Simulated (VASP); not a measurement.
# Si (I4_1/amd) in VASP: notebook

Runs on Si. Level: PBE. Tasks: single point.

Everything below comes from runs of VASP 6.6.1. Logs are shortened: lines on timing, memory, paths and dates and some standing lists are left out, and cuts for length are marked.

## Step 1: The cell of the first run

It takes space group I4_1/amd (No. 141, tetragonal). Conventional cell: a = 5.128 Å, b = 5.128 Å, c = 2.536 Å, α = 90.00°, β = 90.00°, γ = 90.00°. Si (site symmetry -4m2) has 10 Si at 2.54 to 3.19 Å within 3.3 Å.

## Step 2: Single point, PBE (Sn replaced by Si, lengths x 0.879, strained)

Contents of INCAR:

```
SYSTEM = Si
PREC = Accurate
ENCUT = 520
EDIFF = 1E-6
ISMEAR = 0
SIGMA = 0.1
LREAL = .FALSE.
LASPH = .TRUE.
NELM = 100
ALGO = Normal
ISIF = 2
LWAVE = .FALSE.
LCHARG = .FALSE.
GGA = PE
NBANDS = 11
```

Contents of KPOINTS:

```
Automatic mesh
0
G
  8 8 8
  0 0 0
```

Contents of POSCAR:

```
Si
1.0
   -2.5637710450      2.5637710450      1.2680337815
    2.5637710450     -2.5637710450      1.2680337815
    2.5637710450      2.5637710450     -1.2680337815
Si
2
Direct
    0.7500000000      0.2500000000      0.5000000000
    0.0000000000      0.0000000000      0.0000000000
```

Potentials or basis: VASP PAW PBE potentials, release 64 (Si).

Run with:

```sh
$ cat potpaw_PBE.64/Si/POTCAR > POTCAR
$ mpirun -np 1 vasp_std > vasp.out
```

OUTCAR:

```text
SYSTEM = Si
   PREC = Accurate
   ENCUT = 520
   EDIFF = 1E-6
   ISMEAR = 0
   LREAL = .FALSE.
   LASPH = .TRUE.
   NELM = 100
   ISIF = 2
   GGA = PE

 ion  position               nearest neighbor table
   1  0.750  0.250  0.500-   2 2.64   2 2.64   2 2.64   2 2.64
   2  0.000  0.000  0.000-   1 2.64   1 2.64   1 2.64   1 2.64

  LATTYP: Found a body centered tetragonal cell.
 ALAT       =     5.1275420900
 C/A-ratio  =     0.4945971225

  Lattice vectors:

 A1 = (  -2.5637710450,   2.5637710450,   1.2680337815)
 A2 = (   2.5637710450,  -2.5637710450,   1.2680337815)
 A3 = (   2.5637710450,   2.5637710450,  -1.2680337815)

Analysis of symmetry for initial positions (statically):
=====================================================================
 Subroutine PRICEL returns:
 Original cell was already a primitive cell.

 Routine SETGRP: Setting up the symmetry group for a
 body centered tetragonal supercell.

 Subroutine GETGRP returns: Found 16 space group operations
 (whereof  8 operations were pure point group operations)
 out of a pool of 16 trial point group operations.

The static configuration has the point symmetry D_2d.
 The point group associated with its full space group is D_4h.

Analysis of symmetry for dynamics (positions and initial velocities):
=====================================================================
 Subroutine PRICEL returns:
 Original cell was already a primitive cell.

 Routine SETGRP: Setting up the symmetry group for a
 body centered tetragonal supercell.

 Subroutine GETGRP returns: Found 16 space group operations
 (whereof  8 operations were pure point group operations)
 out of a pool of 16 trial point group operations.

The dynamic configuration has the point symmetry D_2d.
 The point group associated with its full space group is D_4h.

 Subroutine INISYM returns: Found 16 space group operations
 (whereof  8 operations are pure point group operations),
 and found     1 'primitive' translations

----------------------------------------------------------------------------------------

                                     Primitive cell

  volume of cell :      33.3387

  direct lattice vectors                    reciprocal lattice vectors
    -2.563771045  2.563771045  1.268033782     0.000000000  0.195025215  0.394311261
     2.563771045 -2.563771045  1.268033782     0.195025215  0.000000000  0.394311261
     2.563771045  2.563771045 -1.268033782     0.195025215  0.195025215  0.000000000

  length of vectors
     3.841061522  3.841061522  3.841061522     0.439904769  0.439904769  0.275807304

  position of ions in fractional coordinates (direct lattice)
     0.750000000  0.250000000  0.500000000
     0.000000000  0.000000000  0.000000000

  ion indices of the primitive-cell ions
   primitive index   ion index
                 1           1
                 2           2

----------------------------------------------------------------------------------------

 KPOINTS: Automatic mesh

Automatic generation of k-mesh.
 Grid dimensions read from file:
 generate k-points for:    8    8    8

 Generating k-lattice:

  Cartesian coordinates                     Fractional coordinates (reciprocal lattice)
     0.000000000  0.024378152  0.049288908     0.125000000  0.000000000  0.000000000
     0.024378152  0.000000000  0.049288908     0.000000000  0.125000000  0.000000000
     0.024378152  0.024378152  0.000000000     0.000000000  0.000000000  0.125000000

  Length of vectors
     0.054988096  0.054988096  0.034475913

  Shift w.r.t. Gamma in fractional coordinates (k-lattice)
     0.000000000  0.000000000  0.000000000

 Subroutine IBZKPT returns following result:
 ===========================================

 Found     59 irreducible k-points:

 Following reciprocal coordinates:
            Coordinates               Weight
  0.000000  0.000000  0.000000      1.000000
  0.125000 -0.000000  0.000000      8.000000
  0.250000 -0.000000  0.000000      8.000000
  0.375000 -0.000000  0.000000      8.000000
  0.500000 -0.000000  0.000000      4.000000
  0.125000  0.125000  0.000000      8.000000
[... 16 lines left out ...]
  0.250000  0.125000  0.125000     16.000000
  0.375000  0.125000  0.125000      8.000000
 [... further k-points ...]
   k-points           NKPTS =     59   k-points in BZ     NKDIM =     59   number of bands    NBANDS=     11
   number of dos      NEDOS =    301   number of ions     NIONS =      2
   total plane-waves  NPLWV =  27000
   dimension x,y,z NGX =    30 NGY =   30 NGZ =   30
   dimension x,y,z NGXF=    60 NGYF=   60 NGZF=   60
   ions per type =               2
   NGX,Y,Z   is equivalent  to a cutoff of  12.98, 12.98, 12.98 a.u.
   NGXF,Y,Z  is equivalent  to a cutoff of  25.97, 25.97, 25.97 a.u.
 SYSTEM =  Si
   PREC   = accura    normal or accurate (medium, high low for compatibility)
   ISTART =      0    job   : 0-new  1-cont  2-samecut
   ICHARG =      2    charge: 1-file 2-atom 10-const
   ISPIN  =      1    spin polarized calculation?
   LNONCOLLINEAR =      F non collinear calculations
   LSORBIT =      F    spin-orbit coupling
   LASPH  =      T    aspherical Exc in radial PAW
   ENCUT  =  520.0 eV  38.22 Ry    6.18 a.u.   7.14  7.14  7.14*2*pi/ulx,y,z
   NELM   =    100;   NELMIN=  2; NELMDL= -5     # of ELM steps
   EDIFF  = 0.1E-05   stopping-criterion for ELM
   LREAL  =      F    real-space projection
   EDIFFG = 0.1E-04   stopping-criterion for IOM
   NSW    =      0    number of steps for IOM
   IBRION =     -1    ionic relax: 0-MD 1-quasi-New 2-CG
   NFREE  =      0    steps in history (QN), initial steepest desc. (CG)
   ISIF   =      2    stress and relaxation
   ISYM   =      2    0-nonsym 1-usesym 2-fastsym
   POTIM  = 0.5000    time-step for ionic-motion
   TEBEG  =    0.0;   TEEND  =   0.0 temperature during run
   PSTRESS=    0.0 pullay stress
   NELECT =       8.0000    total number of electrons
   NUPDOWN=      -1.0000    fix difference up-down
   EMIN   =  10.00;   EMAX   =-10.00  energy-range for DOS
   EFERMI =   0.00;   METHOD = LEGACY
   ISMEAR =     0;   SIGMA  =   0.10  broadening in eV -4-tet -1-fermi 0-gaus
   EFERMI_NEDOS =   21; number of points for ismear=-14 and -15
   IALGO  =     38    algorithm
   IMIX   =      4    mixing-type and parameters
     AMIX     =   0.40;   BMIX     =  1.00
     AMIX_MAG =   1.60;   BMIX_MAG =  1.00
  volume/ion in A,a.u.               =      16.67       112.49
  Fermi-wavevector in a.u.,A,eV,Ry     =   1.017314  1.922445 14.081050  1.034928
  Thomas-Fermi vector in A             =   2.150708
   LORBIT       =      0    0 simple, 1 ext, 2 COOP (PROOUT), +10 PAW based schemes
   GGA     = PE    functional components
   LHFCALC =     F    Hartree Fock is set to
   AEXX    =    0.0000 exact exchange contribution
   IVDW    =     0    specifies the selected vdW correction
   LEPSILON=     F    determine dielectric tensor
   LRPA    =     F    only Hartree local field effects (RPA)
 non-spin polarized calculation
 Gauss-broadening in eV      SIGMA  =   0.10
  energy-cutoff  :      520.00
  volume of cell :       33.34
 maximum number of plane-waves:       928
 NGX is ok and might be reduce to    30
   NGX = 15   NGY = 15   NGZ = 15

 number of electron       7.9999999 magnetization

 Free energy of the ion-electron system (eV)
  ---------------------------------------------------
  ext. energy  EPLUGINS =         0.00000000
  ---------------------------------------------------
  free energy    TOTEN  =       -10.08197257 eV

  energy without entropy =      -10.07335543  energy(sigma->0) =      -10.07766400

 E-fermi :   8.0564     XC(G=0): -10.5429

 val. band max:        8.0491143863   @ k =  -0.2500   0.5000   0.1250
 cond. band min:       8.0579597947   @ k =   0.3750   0.1250   0.0000
 fundamental gap:      0.0088454084
 Fermi energy:         8.0563905935

 k-point     1 :       0.0000    0.0000    0.0000
  band No.  band energies     occupation
      1      -4.9675      2.00000
      2       4.1900      2.00000
      3       5.2104      2.00000
      4       5.2104      2.00000
      5       9.6720      0.00000
      6      15.0899      0.00000
      7      15.0899      0.00000
      8      15.3862      0.00000
      9      17.3544      0.00000
     10      18.8405      0.00000
     11      19.2093      0.00000

 k-point     2 :       0.1250   -0.0000    0.0000
  band No.  band energies     occupation
      1      -4.5320      2.00000
      2       3.7162      2.00000
      3       5.2312      2.00000
      4       6.4663      2.00000
      5      10.4762      0.00000
      6      13.3731      0.00000
      7      14.5318      0.00000
      8      15.2781      0.00000
      9      15.6609      0.00000
     10      17.1963      0.00000
     11      19.4319      0.00000

 k-point     3 :       0.2500   -0.0000    0.0000
  band No.  band energies     occupation
      1      -3.2327      2.00000
      2       3.6933      2.00000
      3       5.5357      2.00000
      4       8.4733      0.00000
      5      10.4637      0.00000
      6      11.1744      0.00000
      7      12.4960      0.00000
      8      13.1201      0.00000
      9      14.3857      0.00000
     10      16.1289      0.00000
     11      17.4773      0.00000

 k-point     4 :       0.3750   -0.0000    0.0000
  band No.  band energies     occupation
      1      -1.0930      2.00000
      2       4.4186      2.00000
      3       5.5918      2.00000
      4       6.3547      2.00000
      5       8.3593      0.00002
      6      11.2276      0.00000
      7      12.0904      0.00000
      8      12.2248      0.00000
      9      14.6113      0.00000
     10      16.0324      0.00000
     11      18.8776      0.00000

 k-point     5 :       0.5000   -0.0000    0.0000
  band No.  band energies     occupation
      1       1.6010      2.00000
      2       2.1251      2.00000
      3       5.6999      2.00000
      4       6.4316      2.00000
      5       7.1630      2.00000
      6       9.6953      0.00000
      7      12.0455      0.00000
      8      13.1632      0.00000
      9      15.6808      0.00000
     10      17.8000      0.00000
     11      19.2010      0.00000
[... 211 lines left out ...]
 k-point    21 :       0.5000    0.5000    0.0000
  band No.  band energies     occupation
      1      -2.3127      2.00000
      2      -2.3127      2.00000
      3       7.7539      1.99998
      4       7.7539      1.99998
      5       9.2497      0.00000
      6       9.2497      0.00000
      7      18.1815      0.00000
      8      18.1815      0.00000
      9      18.5801      0.00000
     10      18.5801      0.00000
     11      20.5099      0.00000

 k-point    22 :       0.1250    0.1250    0.1250
  band No.  band energies     occupation
      1      -2.9000      2.00000
      2       2.2111      2.00000
      3       7.0015      2.00000
      4       8.1904      0.05802
      5      10.3628      0.00000
      6      10.3852      0.00000
      7      12.7408      0.00000
      8      13.4017      0.00000
      9      14.2733      0.00000
     10      16.5456      0.00000
     11      17.3197      0.00000

 k-point    23 :       0.2500    0.1250    0.1250
  band No.  band energies     occupation
      1      -0.7644      2.00000
      2       3.0255      2.00000
      3       5.8455      2.00000
      4       6.8244      2.00000
      5       8.7049      0.00000
      6      11.2476      0.00000
      7      12.2391      0.00000
      8      13.0292      0.00000
      9      14.2119      0.00000
     10      16.3516      0.00000
     11      17.7379      0.00000

 k-point    24 :       0.3750    0.1250    0.1250
  band No.  band energies     occupation
      1       1.9295      2.00000
      2       2.4254      2.00000
      3       4.5705      2.00000
      4       4.7234      2.00000
      5       9.4713      0.00000
      6      11.2578      0.00000
      7      12.3932      0.00000
      8      13.0376      0.00000
      9      14.9762      0.00000
     10      16.6271      0.00000
     11      18.0289      0.00000

 [... further k-points ...]

------------------------ aborting loop because EDIFF is reached ----------------------------------------

  FORCE on cell =-STRESS in cart. coord.  units (eV):
  Direction    XX          YY          ZZ          XY          YZ          ZX
  --------------------------------------------------------------------------------------
  -------------------------------------------------------------------------------------
  Total       -2.0260139     -2.0260139     -0.0927984      0.0000000      0.0000000      0.0000000
  in kB      -97.3651907    -97.3651907     -4.4596606      0.0000000      0.0000000      0.0000000
  external PRESSURE =     -66.3966806 kB  Pullay stress =       0.0000000 kB

 VOLUME and BASIS-vectors are now :
 -----------------------------------------------------------------------------
  energy-cutoff  :      520.00
  volume of cell :       33.34
      direct lattice vectors                 reciprocal lattice vectors
    -2.563771045  2.563771045  1.268033782     0.000000000  0.195025215  0.394311261
     2.563771045 -2.563771045  1.268033782     0.195025215  0.000000000  0.394311261
     2.563771045  2.563771045 -1.268033782     0.195025215  0.195025215  0.000000000

 POSITION                                       TOTAL-FORCE (eV/Angst)
 -----------------------------------------------------------------------------------
      0.00000      2.56377      0.63402         0.000000     -0.000000     -0.000000
      0.00000      0.00000      0.00000        -0.000000      0.000000      0.000000
 -----------------------------------------------------------------------------------
    total drift:                                0.000000     -0.000000      0.000000

  FREE ENERGIE OF THE ION-ELECTRON SYSTEM (eV)
  ---------------------------------------------------
  free  energy   TOTEN  =       -10.0819725687 eV

  energy  without entropy=      -10.0733554251  energy(sigma->0) =      -10.07766400
```

It took 9.7 s on 1 thread of Intel Xeon 6975P-C (Granite Rapids), shared host; peak memory 0.16 GiB.

What came out:

* Free energy: -10.0820 eV
* Pressure: -6.6 GPa
* Band gap on the k mesh: zero (bands 4 and 5 overlap by 4.03 eV)

Stress tensor (GPa, compression positive):
```
-9.74  0.00  0.00
 0.00 -9.74  0.00
 0.00  0.00 -0.45
```

Caveat: the cell differs from its parent crystal (Sn replaced by Si, lengths x 0.879, strained); the cell stands under tension.

## Step 3: Single point, PBE (Sn replaced by Si, lengths x 0.879, strained)

Contents of INCAR:

```
SYSTEM = Si
PREC = Accurate ; ENCUT = 520
EDIFF = 1E-6 ; ISMEAR = 0
SIGMA = 0.1 ; LREAL = .FALSE.
LASPH = .TRUE. ; NELM = 60
ALGO = Normal ; ISIF = 2
LWAVE = .FALSE. ; LCHARG = .FALSE.
GGA = PE ; NBANDS = 11
```

Contents of KPOINTS:

```
regular mesh
0
G
  18 18 18
  0 0 0
```

POSCAR is that of step 2.

Potentials or basis: VASP PAW PBE potentials, release 64 (Si).

Run with:

```sh
$ cat potpaw_PBE.64/Si/POTCAR > POTCAR
$ mpirun -np 1 vasp_std > vasp.out
```

It took 73 s on 1 thread of Intel Xeon 6975P-C (Granite Rapids), shared host; peak memory 0.27 GiB.

It converged, with:

- Free energy: -10.1287 eV
- Pressure: -6.6 GPa
- Band gap on the k mesh: zero (bands 4 and 5 overlap by 4.53 eV)

Stress tensor (GPa, compression positive):
```
-9.82  0.00  0.00
 0.00 -9.82  0.00
 0.00  0.00 -0.16
```

Levels at points of the mesh, in eV from the Fermi level:
```
           k point  band 2  band 3  band 4  band 5  band 6  band 7
(0.00, 0.00, 0.00)   -3.83   -2.81   -2.81    1.65    7.07    7.07
(0.50, 0.00, 0.00)   -5.89   -2.32   -1.59   -0.86    1.67    4.03
(0.50, 0.50, 0.00)  -10.33   -0.27   -0.27    1.23    1.23   10.16
(0.50, 0.50, 0.50)   -8.64   -6.29   -6.29    7.91    7.91   10.17
```

Caveat: the cell differs from its parent crystal (Sn replaced by Si, lengths x 0.879, strained); the cell stands under tension.
